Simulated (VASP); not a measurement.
# NbRu (P4/mmm) in VASP: a series of runs

Runs on NbRu. Level: r2SCAN. Tasks: single point.

All numbers are computed with VASP 6.6.1; they aren't measurements. Logs are shortened: lines on timing, memory, paths and dates and some standing lists are left out, and cuts for length are marked.

### Step 1. The cell of the first run

The structure is tetragonal, space group P4/mmm (No. 123). Conventional cell: a = 2.850 Å, b = 2.850 Å, c = 3.549 Å, α = 90.00°, β = 90.00°, γ = 90.00°. Nb (site symmetry 4/mmm) has 8 Ru at 2.69 Å and 6 Nb at 2.85 to 3.55 Å within 3.6 Å. Within 3.6 Å of Ru (site symmetry 4/mmm) lie 8 Nb at 2.69 Å and 6 Ru at 2.85 to 3.55 Å.

### Step 2. Single point, r2SCAN (strain -0.050 along x and y, +0.050 along z)

File POSCAR:

```
NbRu
1.0
    2.8500000000      0.0000000000      0.0000000000
    0.0000000000      2.8500000000      0.0000000000
    0.0000000000      0.0000000000      3.5490000000
Nb Ru
1 1
Direct
    0.0000000000      0.0000000000      0.0000000000
    0.5000000000      0.5000000000      0.5000000000
```

File INCAR.step1:

```
ALGO = Normal
EDIFF = 1E-4
ENCUT = 520
GGA = PE
ISMEAR = 0
LASPH = T
LCHARG = F
LREAL = F
LWAVE = T
NBANDS = 20
NELM = 60
PREC = Accurate
SIGMA = 0.15
```

File INCAR.step2:

```
ALGO = Normal
EDIFF = 1E-6
ENCUT = 520
ISIF = 2
ISMEAR = 0
ISTART = 1
LASPH = T
LCHARG = F
LMIXTAU = T
LREAL = F
LWAVE = F
METAGGA = R2SCAN
NBANDS = 20
NELM = 60
PREC = Accurate
SIGMA = 0.15
```

File KPOINTS:

```
k-points
0
Gamma
  16 16 14
```

Potentials or basis: VASP PAW PBE potentials, release 64 (Nb_sv, Ru_pv).

Run with:

```console
$ cat potpaw_PBE.64/Nb_sv/POTCAR potpaw_PBE.64/Ru_pv/POTCAR > POTCAR
$ cp INCAR.step1 INCAR
$ mpirun -np 1 vasp_std > vasp.out
$ cp INCAR.step2 INCAR
$ mpirun -np 1 vasp_std > vasp.out
```

OUTCAR:

```text
EDIFF = 1E-6
   ENCUT = 520
   ISIF = 2
   ISMEAR = 0
   ISTART = 1
   LASPH = T
   LREAL = F
   METAGGA = R2SCAN
   NELM = 60
   PREC = Accurate

 ion  position               nearest neighbor table
   1  0.000  0.000  0.000-   2 2.69   2 2.69   2 2.69   2 2.69   2 2.69   2 2.69   2 2.69   2 2.69

   2  0.500  0.500  0.500-   1 2.69   1 2.69   1 2.69   1 2.69   1 2.69   1 2.69   1 2.69   1 2.69

  LATTYP: Found a simple tetragonal cell.
 ALAT       =     2.8500000000
 C/A-ratio  =     1.2452631579

  Lattice vectors:

 A1 = (   2.8500000000,   0.0000000000,   0.0000000000)
 A2 = (   0.0000000000,   2.8500000000,   0.0000000000)
 A3 = (   0.0000000000,   0.0000000000,   3.5490000000)

Analysis of symmetry for initial positions (statically):
=====================================================================
 Subroutine PRICEL returns:
 Original cell was already a primitive cell.

 Routine SETGRP: Setting up the symmetry group for a
 simple tetragonal supercell.

 Subroutine GETGRP returns: Found 16 space group operations
 (whereof 16 operations were pure point group operations)
 out of a pool of 16 trial point group operations.

The static configuration has the point symmetry D_4h.

Analysis of symmetry for dynamics (positions and initial velocities):
=====================================================================
 Subroutine PRICEL returns:
 Original cell was already a primitive cell.

 Routine SETGRP: Setting up the symmetry group for a
 simple tetragonal supercell.

 Subroutine GETGRP returns: Found 16 space group operations
 (whereof 16 operations were pure point group operations)
 out of a pool of 16 trial point group operations.

The dynamic configuration has the point symmetry D_4h.

 Subroutine INISYM returns: Found 16 space group operations
 (whereof 16 operations are pure point group operations),
 and found     1 'primitive' translations

----------------------------------------------------------------------------------------

                                     Primitive cell

  volume of cell :      28.8268

  direct lattice vectors                    reciprocal lattice vectors
     2.850000000  0.000000000  0.000000000     0.350877193  0.000000000  0.000000000
     0.000000000  2.850000000  0.000000000     0.000000000  0.350877193  0.000000000
     0.000000000  0.000000000  3.549000000     0.000000000  0.000000000  0.281769513

  length of vectors
     2.850000000  2.850000000  3.549000000     0.350877193  0.350877193  0.281769513

  position of ions in fractional coordinates (direct lattice)
     0.000000000  0.000000000  0.000000000
     0.500000000  0.500000000  0.500000000

  ion indices of the primitive-cell ions
   primitive index   ion index
                 1           1
                 2           2

----------------------------------------------------------------------------------------

 KPOINTS: k-points

Automatic generation of k-mesh.
 Grid dimensions read from file:
 generate k-points for:   16   16   14

 Generating k-lattice:

  Cartesian coordinates                     Fractional coordinates (reciprocal lattice)
     0.021929825  0.000000000  0.000000000     0.062500000  0.000000000  0.000000000
     0.000000000  0.021929825  0.000000000     0.000000000  0.062500000  0.000000000
     0.000000000  0.000000000  0.020126394     0.000000000  0.000000000  0.071428571

  Length of vectors
     0.021929825  0.021929825  0.020126394

  Shift w.r.t. Gamma in fractional coordinates (k-lattice)
     0.000000000  0.000000000  0.000000000

 Subroutine IBZKPT returns following result:
 ===========================================

 Found    360 irreducible k-points:

 Following reciprocal coordinates:
            Coordinates               Weight
  0.000000  0.000000  0.000000      1.000000
  0.062500  0.000000  0.000000      4.000000
  0.125000  0.000000  0.000000      4.000000
  0.187500  0.000000  0.000000      4.000000
  0.250000  0.000000  0.000000      4.000000
  0.312500  0.000000  0.000000      4.000000
[... 16 lines left out ...]
  0.437500  0.125000  0.000000      8.000000
  0.500000  0.125000  0.000000      4.000000
 [... further k-points ...]
   k-points           NKPTS =    360   k-points in BZ     NKDIM =    360   number of bands    NBANDS=     20
   number of dos      NEDOS =    301   number of ions     NIONS =      2
   total plane-waves  NPLWV =  16128
   dimension x,y,z NGX =    24 NGY =   24 NGZ =   28
   dimension x,y,z NGXF=    48 NGYF=   48 NGZF=   56
   ions per type =               1   1
   NGX,Y,Z   is equivalent  to a cutoff of  14.00, 14.00, 13.12 a.u.
   NGXF,Y,Z  is equivalent  to a cutoff of  28.00, 28.00, 26.23 a.u.
 SYSTEM =  unknown system
   PREC   = accura    normal or accurate (medium, high low for compatibility)
   ISTART =      1    job   : 0-new  1-cont  2-samecut
   ICHARG =      0    charge: 1-file 2-atom 10-const
   ISPIN  =      1    spin polarized calculation?
   LNONCOLLINEAR =      F non collinear calculations
   LSORBIT =      F    spin-orbit coupling
   LASPH  =      T    aspherical Exc in radial PAW
   ENCUT  =  520.0 eV  38.22 Ry    6.18 a.u.   5.30  5.30  6.60*2*pi/ulx,y,z
   NELM   =     60;   NELMIN=  2; NELMDL=  0     # of ELM steps
   EDIFF  = 0.1E-05   stopping-criterion for ELM
   LREAL  =      F    real-space projection
   EDIFFG = 0.1E-04   stopping-criterion for IOM
   NSW    =      0    number of steps for IOM
   IBRION =     -1    ionic relax: 0-MD 1-quasi-New 2-CG
   NFREE  =      0    steps in history (QN), initial steepest desc. (CG)
   ISIF   =      2    stress and relaxation
   ISYM   =      2    0-nonsym 1-usesym 2-fastsym
   POTIM  = 0.5000    time-step for ionic-motion
   TEBEG  =    0.0;   TEEND  =   0.0 temperature during run
   PSTRESS=    0.0 pullay stress
   NELECT =      27.0000    total number of electrons
   NUPDOWN=      -1.0000    fix difference up-down
   EMIN   =  10.00;   EMAX   =-10.00  energy-range for DOS
   EFERMI =   0.00;   METHOD = LEGACY
   ISMEAR =     0;   SIGMA  =   0.15  broadening in eV -4-tet -1-fermi 0-gaus
   EFERMI_NEDOS =   21; number of points for ismear=-14 and -15
   IALGO  =     38    algorithm
   IMIX   =      4    mixing-type and parameters
     AMIX     =   0.40;   BMIX     =  1.00
     AMIX_MAG =   1.60;   BMIX_MAG =  1.00
  volume/ion in A,a.u.               =      14.41        97.27
  Fermi-wavevector in a.u.,A,eV,Ry     =   1.601760  3.026888 34.907596  2.565636
  Thomas-Fermi vector in A             =   2.698688
   LORBIT       =      0    0 simple, 1 ext, 2 COOP (PROOUT), +10 PAW based schemes
   METAGGA = R2SCAN    functional components
   LHFCALC =     F    Hartree Fock is set to
   AEXX    =    0.0000 exact exchange contribution
   IVDW    =     0    specifies the selected vdW correction
   LEPSILON=     F    determine dielectric tensor
   LRPA    =     F    only Hartree local field effects (RPA)
 non-spin polarized calculation
 Gauss-broadening in eV      SIGMA  =   0.15
  energy-cutoff  :      520.00
  volume of cell :       28.83
 maximum number of plane-waves:       800
 NGX is ok and might be reduce to    24
   NGX = 11   NGY = 11   NGZ = 13

 number of electron      27.0000002 magnetization

 Free energy of the ion-electron system (eV)
  ---------------------------------------------------
  ext. energy  EPLUGINS =         0.00000000
  ---------------------------------------------------
  free energy    TOTEN  =       -50.42279423 eV

  energy without entropy =      -50.39498400  energy(sigma->0) =      -50.40888911

 E-fermi :  13.5098     XC(G=0): -14.9814

 val. band max:       13.5097948429   @ k =   0.5000   0.5000   0.4286
 cond. band min:      13.5191287298   @ k =   0.1875   0.0000   0.0714
 fundamental gap:      0.0093338869
 Fermi energy:        13.5098200687

 k-point     1 :       0.0000    0.0000    0.0000
  band No.  band energies     occupation
      1     -43.2301      2.00000
      2     -30.4753      2.00000
      3     -30.1863      2.00000
      4     -30.1863      2.00000
      5     -18.5068      2.00000
      6     -18.0912      2.00000
[... 12 lines left out ...]
     19      19.9165      0.00000
     20      22.8784      0.00000

 k-point     2 :       0.0625    0.0000    0.0000
  band No.  band energies     occupation
      1     -43.2258      2.00000
      2     -30.4729      2.00000
      3     -30.1994      2.00000
      4     -30.1848      2.00000
      5     -18.5057      2.00000
      6     -18.1354      2.00000
[... 12 lines left out ...]
     19      20.8695      0.00000
     20      22.8820      0.00000

 k-point     3 :       0.1250    0.0000    0.0000
  band No.  band energies     occupation
      1     -43.2134      2.00000
      2     -30.4663      2.00000
      3     -30.2364      2.00000
      4     -30.1806      2.00000
      5     -18.5023      2.00000
      6     -18.2599      2.00000
[... 12 lines left out ...]
     19      22.3539      0.00000
     20      22.9455      0.00000

 k-point     4 :       0.1875    0.0000    0.0000
  band No.  band energies     occupation
      1     -43.1950      2.00000
      2     -30.4564      2.00000
      3     -30.2916      2.00000
      4     -30.1744      2.00000
      5     -18.4973      2.00000
      6     -18.4427      2.00000
[... 12 lines left out ...]
     19      23.6117      0.00000
     20      23.9357      0.00000

 k-point     5 :       0.2500    0.0000    0.0000
  band No.  band energies     occupation
      1     -43.1730      2.00000
      2     -30.4446      2.00000
      3     -30.3560      2.00000
      4     -30.1670      2.00000
      5     -18.6531      2.00000
      6     -18.4915      2.00000
[... 12 lines left out ...]
     19      22.5907      0.00000
     20      22.8826      0.00000
[... 353 lines left out ...]
      6     -18.4702      2.00000
[... 12 lines left out ...]
     19      22.3650      0.00000
     20      22.8804      0.00000

 k-point    22 :       0.3750    0.1250    0.0000
  band No.  band energies     occupation
      1     -43.1143      2.00000
      2     -30.4715      2.00000
      3     -30.4164      2.00000
      4     -30.2074      2.00000
      5     -19.0001      2.00000
      6     -18.4627      2.00000
[... 12 lines left out ...]
     19      21.5319      0.00000
     20      22.8790      0.00000

 k-point    23 :       0.4375    0.1250    0.0000
  band No.  band energies     occupation
      1     -43.1016      2.00000
      2     -30.5075      2.00000
      3     -30.4100      2.00000
      4     -30.2037      2.00000
      5     -19.1096      2.00000
      6     -18.4577      2.00000
[... 12 lines left out ...]
     19      21.0978      0.00000
     20      22.8785      0.00000

 k-point    24 :       0.5000    0.1250    0.0000
  band No.  band energies     occupation
      1     -43.0971      2.00000
      2     -30.5201      2.00000
      3     -30.4077      2.00000
      4     -30.2024      2.00000
      5     -19.1477      2.00000
      6     -18.4559      2.00000
[... 12 lines left out ...]
     19      20.9987      0.00000
     20      22.8784      0.00000

 [... further k-points ...]
[... 5 lines left out ...]
  --------------------------------------------------------------------------------------
  -------------------------------------------------------------------------------------
  Total        5.7200966      5.7200966      3.1338679      0.0000000     -0.0000000      0.0000000
  in kB      317.9202751    317.9202751    174.1789046      0.0000000     -0.0000000      0.0000000
  external PRESSURE =     270.0064850 kB  Pullay stress =       0.0000000 kB

 VOLUME and BASIS-vectors are now :
 -----------------------------------------------------------------------------
  energy-cutoff  :      520.00
  volume of cell :       28.83
      direct lattice vectors                 reciprocal lattice vectors
     2.850000000  0.000000000  0.000000000     0.350877193  0.000000000  0.000000000
     0.000000000  2.850000000  0.000000000     0.000000000  0.350877193  0.000000000
     0.000000000  0.000000000  3.549000000     0.000000000  0.000000000  0.281769513

 POSITION                                       TOTAL-FORCE (eV/Angst)
 -----------------------------------------------------------------------------------
      0.00000      0.00000      0.00000         0.000000      0.000000      0.000000
      1.42500      1.42500      1.77450         0.000000      0.000000      0.000000
 -----------------------------------------------------------------------------------
    total drift:                                0.000000      0.000000     -0.000000

  FREE ENERGIE OF THE ION-ELECTRON SYSTEM (eV)
  ---------------------------------------------------
  free  energy   TOTEN  =       -50.4227942296 eV

  energy  without entropy=      -50.3949839969  energy(sigma->0) =      -50.40888911
```

Wall time 9 min (1 thread of Intel Xeon Platinum 8375C at 2.90GHz (Ice Lake), shared host); peak memory 0.32 GiB.

What came out:

| Property | Result |
| --- | --- |
| Free energy | -50.4228 eV |
| Pressure | 27.0 GPa |
| Band gap on the k mesh | zero (an odd number of electrons rules out a gap without spin polarisation) |

Caveat: the cell differs from its parent crystal (strain -0.050 along x and y, +0.050 along z); the stress differs along the axes, from 17 to 32 GPa; the PAW data sets were made with another functional, which shifts forces and pressure a little.

### Step 3. Single point, r2SCAN (strain -0.025 along x and y, +0.000 along z)

File POSCAR:

```
NbRu
1.0
    2.9250000000      0.0000000000      0.0000000000
    0.0000000000      2.9250000000      0.0000000000
    0.0000000000      0.0000000000      3.3800000000
Nb Ru
1 1
Direct
    0.0000000000      0.0000000000      0.0000000000
    0.5000000000      0.5000000000      0.5000000000
```

File INCAR.step1:

```
SYSTEM = NbRu
PREC = Accurate
ENCUT = 520
ISMEAR = 0
SIGMA = 0.15
LREAL = .FALSE.
LASPH = .TRUE.
NELM = 100
NBANDS = 20
GGA = PE
ALGO = Normal
EDIFF = 1E-4
LWAVE = .TRUE.
LCHARG = .FALSE.
```

File INCAR.step2:

```
SYSTEM = NbRu
PREC = Accurate
ENCUT = 520
EDIFF = 1E-6
ISMEAR = 0
SIGMA = 0.15
LREAL = .FALSE.
LASPH = .TRUE.
NELM = 100
ALGO = Normal
ISIF = 2
LWAVE = .FALSE.
LCHARG = .FALSE.
METAGGA = R2SCAN
LMIXTAU = .TRUE.
NBANDS = 20
ISTART = 1
```

File KPOINTS:

```
regular mesh
0
G
  16 16 14
  0 0 0
```

Potentials or basis: VASP PAW PBE potentials, release 64 (Nb_sv, Ru_pv).

Run with:

```console
$ cat potpaw_PBE.64/Nb_sv/POTCAR potpaw_PBE.64/Ru_pv/POTCAR > POTCAR
$ cp INCAR.step1 INCAR
$ mpirun -np 1 vasp_std > vasp.out
$ cp INCAR.step2 INCAR
$ mpirun -np 1 vasp_std > vasp.out
```

OUTCAR:

```text
SYSTEM = NbRu
   PREC = Accurate
   ENCUT = 520
   EDIFF = 1E-6
   ISMEAR = 0
   LREAL = .FALSE.
   LASPH = .TRUE.
   NELM = 100
   ISIF = 2
   METAGGA = R2SCAN
   ISTART = 1

 ion  position               nearest neighbor table
   1  0.000  0.000  0.000-   2 2.67   2 2.67   2 2.67   2 2.67   2 2.67   2 2.67   2 2.67   2 2.67

   2  0.500  0.500  0.500-   1 2.67   1 2.67   1 2.67   1 2.67   1 2.67   1 2.67   1 2.67   1 2.67

  LATTYP: Found a simple tetragonal cell.
 ALAT       =     2.9250000000
 C/A-ratio  =     1.1555555556

  Lattice vectors:

 A1 = (   2.9250000000,   0.0000000000,   0.0000000000)
[... 191 lines left out ...]
      5     -18.5150      2.00000
      6     -18.2329      2.00000
[... 541 lines left out ...]
     19      20.3455      0.00000
     20      22.7616      0.00000

 [... further k-points ...]
[... 5 lines left out ...]
  --------------------------------------------------------------------------------------
  -------------------------------------------------------------------------------------
  Total        5.1110864      5.1110864      4.1448225      0.0000000      0.0000000      0.0000000
  in kB      283.1752979    283.1752979    229.6402881      0.0000000      0.0000000      0.0000000
  external PRESSURE =     265.3302946 kB  Pullay stress =       0.0000000 kB

 VOLUME and BASIS-vectors are now :
 -----------------------------------------------------------------------------
  energy-cutoff  :      520.00
  volume of cell :       28.92
      direct lattice vectors                 reciprocal lattice vectors
     2.925000000  0.000000000  0.000000000     0.341880342  0.000000000  0.000000000
     0.000000000  2.925000000  0.000000000     0.000000000  0.341880342  0.000000000
     0.000000000  0.000000000  3.380000000     0.000000000  0.000000000  0.295857988

 POSITION                                       TOTAL-FORCE (eV/Angst)
 -----------------------------------------------------------------------------------
      0.00000      0.00000      0.00000         0.000000      0.000000      0.000000
      1.46250      1.46250      1.69000         0.000000      0.000000      0.000000
 -----------------------------------------------------------------------------------
    total drift:                                0.000000      0.000000     -0.000000

  FREE ENERGIE OF THE ION-ELECTRON SYSTEM (eV)
  ---------------------------------------------------
  free  energy   TOTEN  =       -50.5348198905 eV

  energy  without entropy=      -50.5121060593  energy(sigma->0) =      -50.52346297
```

OUTCAR.step1:

```text
SYSTEM = NbRu
   PREC = Accurate
   ENCUT = 520
   ISMEAR = 0
   LREAL = .FALSE.
   LASPH = .TRUE.
[... 776 lines left out ...]
      0.00000      0.00000      0.00000         0.000000      0.000000      0.000000
      1.46250      1.46250      1.69000         0.000000      0.000000      0.000000
 -----------------------------------------------------------------------------------
    total drift:                                0.000000      0.000000     -0.000000

  FREE ENERGIE OF THE ION-ELECTRON SYSTEM (eV)
  ---------------------------------------------------
  free  energy   TOTEN  =       -19.5932892910 eV

  energy  without entropy=      -19.5690197171  energy(sigma->0) =      -19.58115450
```

OSZICAR.step1:

```text
N       E                     dE             d eps       ncg     rms          rms(c)
DAV:   1     0.301031269985E+03    0.30103E+03   -0.15881E+04 14416   0.144E+03
DAV:   2    -0.940012274832E+01   -0.31043E+03   -0.30337E+03 15560   0.513E+02
DAV:   3    -0.200576191793E+02   -0.10657E+02   -0.10234E+02 21676   0.889E+01
DAV:   4    -0.205495648090E+02   -0.49195E+00   -0.48912E+00 20036   0.149E+01
DAV:   5    -0.205661256380E+02   -0.16561E-01   -0.16554E-01 21664   0.250E+00    0.144E+01
DAV:   6    -0.196929940072E+02    0.87313E+00   -0.15213E+00 21260   0.128E+01    0.525E+00
DAV:   7    -0.195903941196E+02    0.10260E+00   -0.54378E-01 21288   0.699E+00    0.121E+00
DAV:   8    -0.195947184820E+02   -0.43244E-02   -0.88231E-02 20408   0.211E+00    0.110E+00
DAV:   9    -0.195935179570E+02    0.12005E-02   -0.40780E-02 18664   0.153E+00    0.959E-02
DAV:  10    -0.195933212486E+02    0.19671E-03   -0.12463E-03 19980   0.316E-01    0.481E-02
DAV:  11    -0.195932892910E+02    0.31958E-04   -0.88523E-05 11760   0.113E-01
   1 F= -.19593289E+02 E0= -.19581155E+02  d E =-.242696E-01
```

It took 9.3 min on 1 thread of Intel Xeon Platinum 8375C at 2.90GHz (Ice Lake), shared host; peak memory 0.32 GiB.

What came out:

```yaml
Free_energy: -50.5348 eV
Pressure: 26.5 GPa
Band_gap_on_the_k_mesh: zero (an odd number of electrons rules out a gap without spin polarisation)
```

Stress tensor (GPa, compression positive):
```
28.32  0.00  0.00
 0.00 28.32  0.00
 0.00  0.00 22.96
```

Levels at points of the mesh, in eV from the Fermi level:
```tsv
k point	band 11	band 12	band 13	band 14	band 15	band 16
(0.00, 0.00, 0.00)	-2.60	-2.60	-1.25	0.17	2.14	4.39
(0.50, 0.00, 0.00)	-2.88	-2.30	-2.00	-1.21	-1.18	0.46
(0.50, 0.50, 0.00)	-5.33	0.96	1.84	2.62	2.62	3.55
(0.00, 0.00, 0.50)	-3.03	-1.71	-1.71	-0.59	0.13	0.89
(0.50, 0.00, 0.50)	-3.59	-1.10	0.72	1.20	1.27	1.53
(0.50, 0.50, 0.50)	-3.43	-2.73	-2.73	-0.25	0.99	3.59
```

Caveat: the cell differs from its parent crystal (strain -0.025 along x and y, +0.000 along z); the stress differs along the axes, from 23 to 28 GPa; the PAW data sets were made with another functional, which shifts forces and pressure a little.
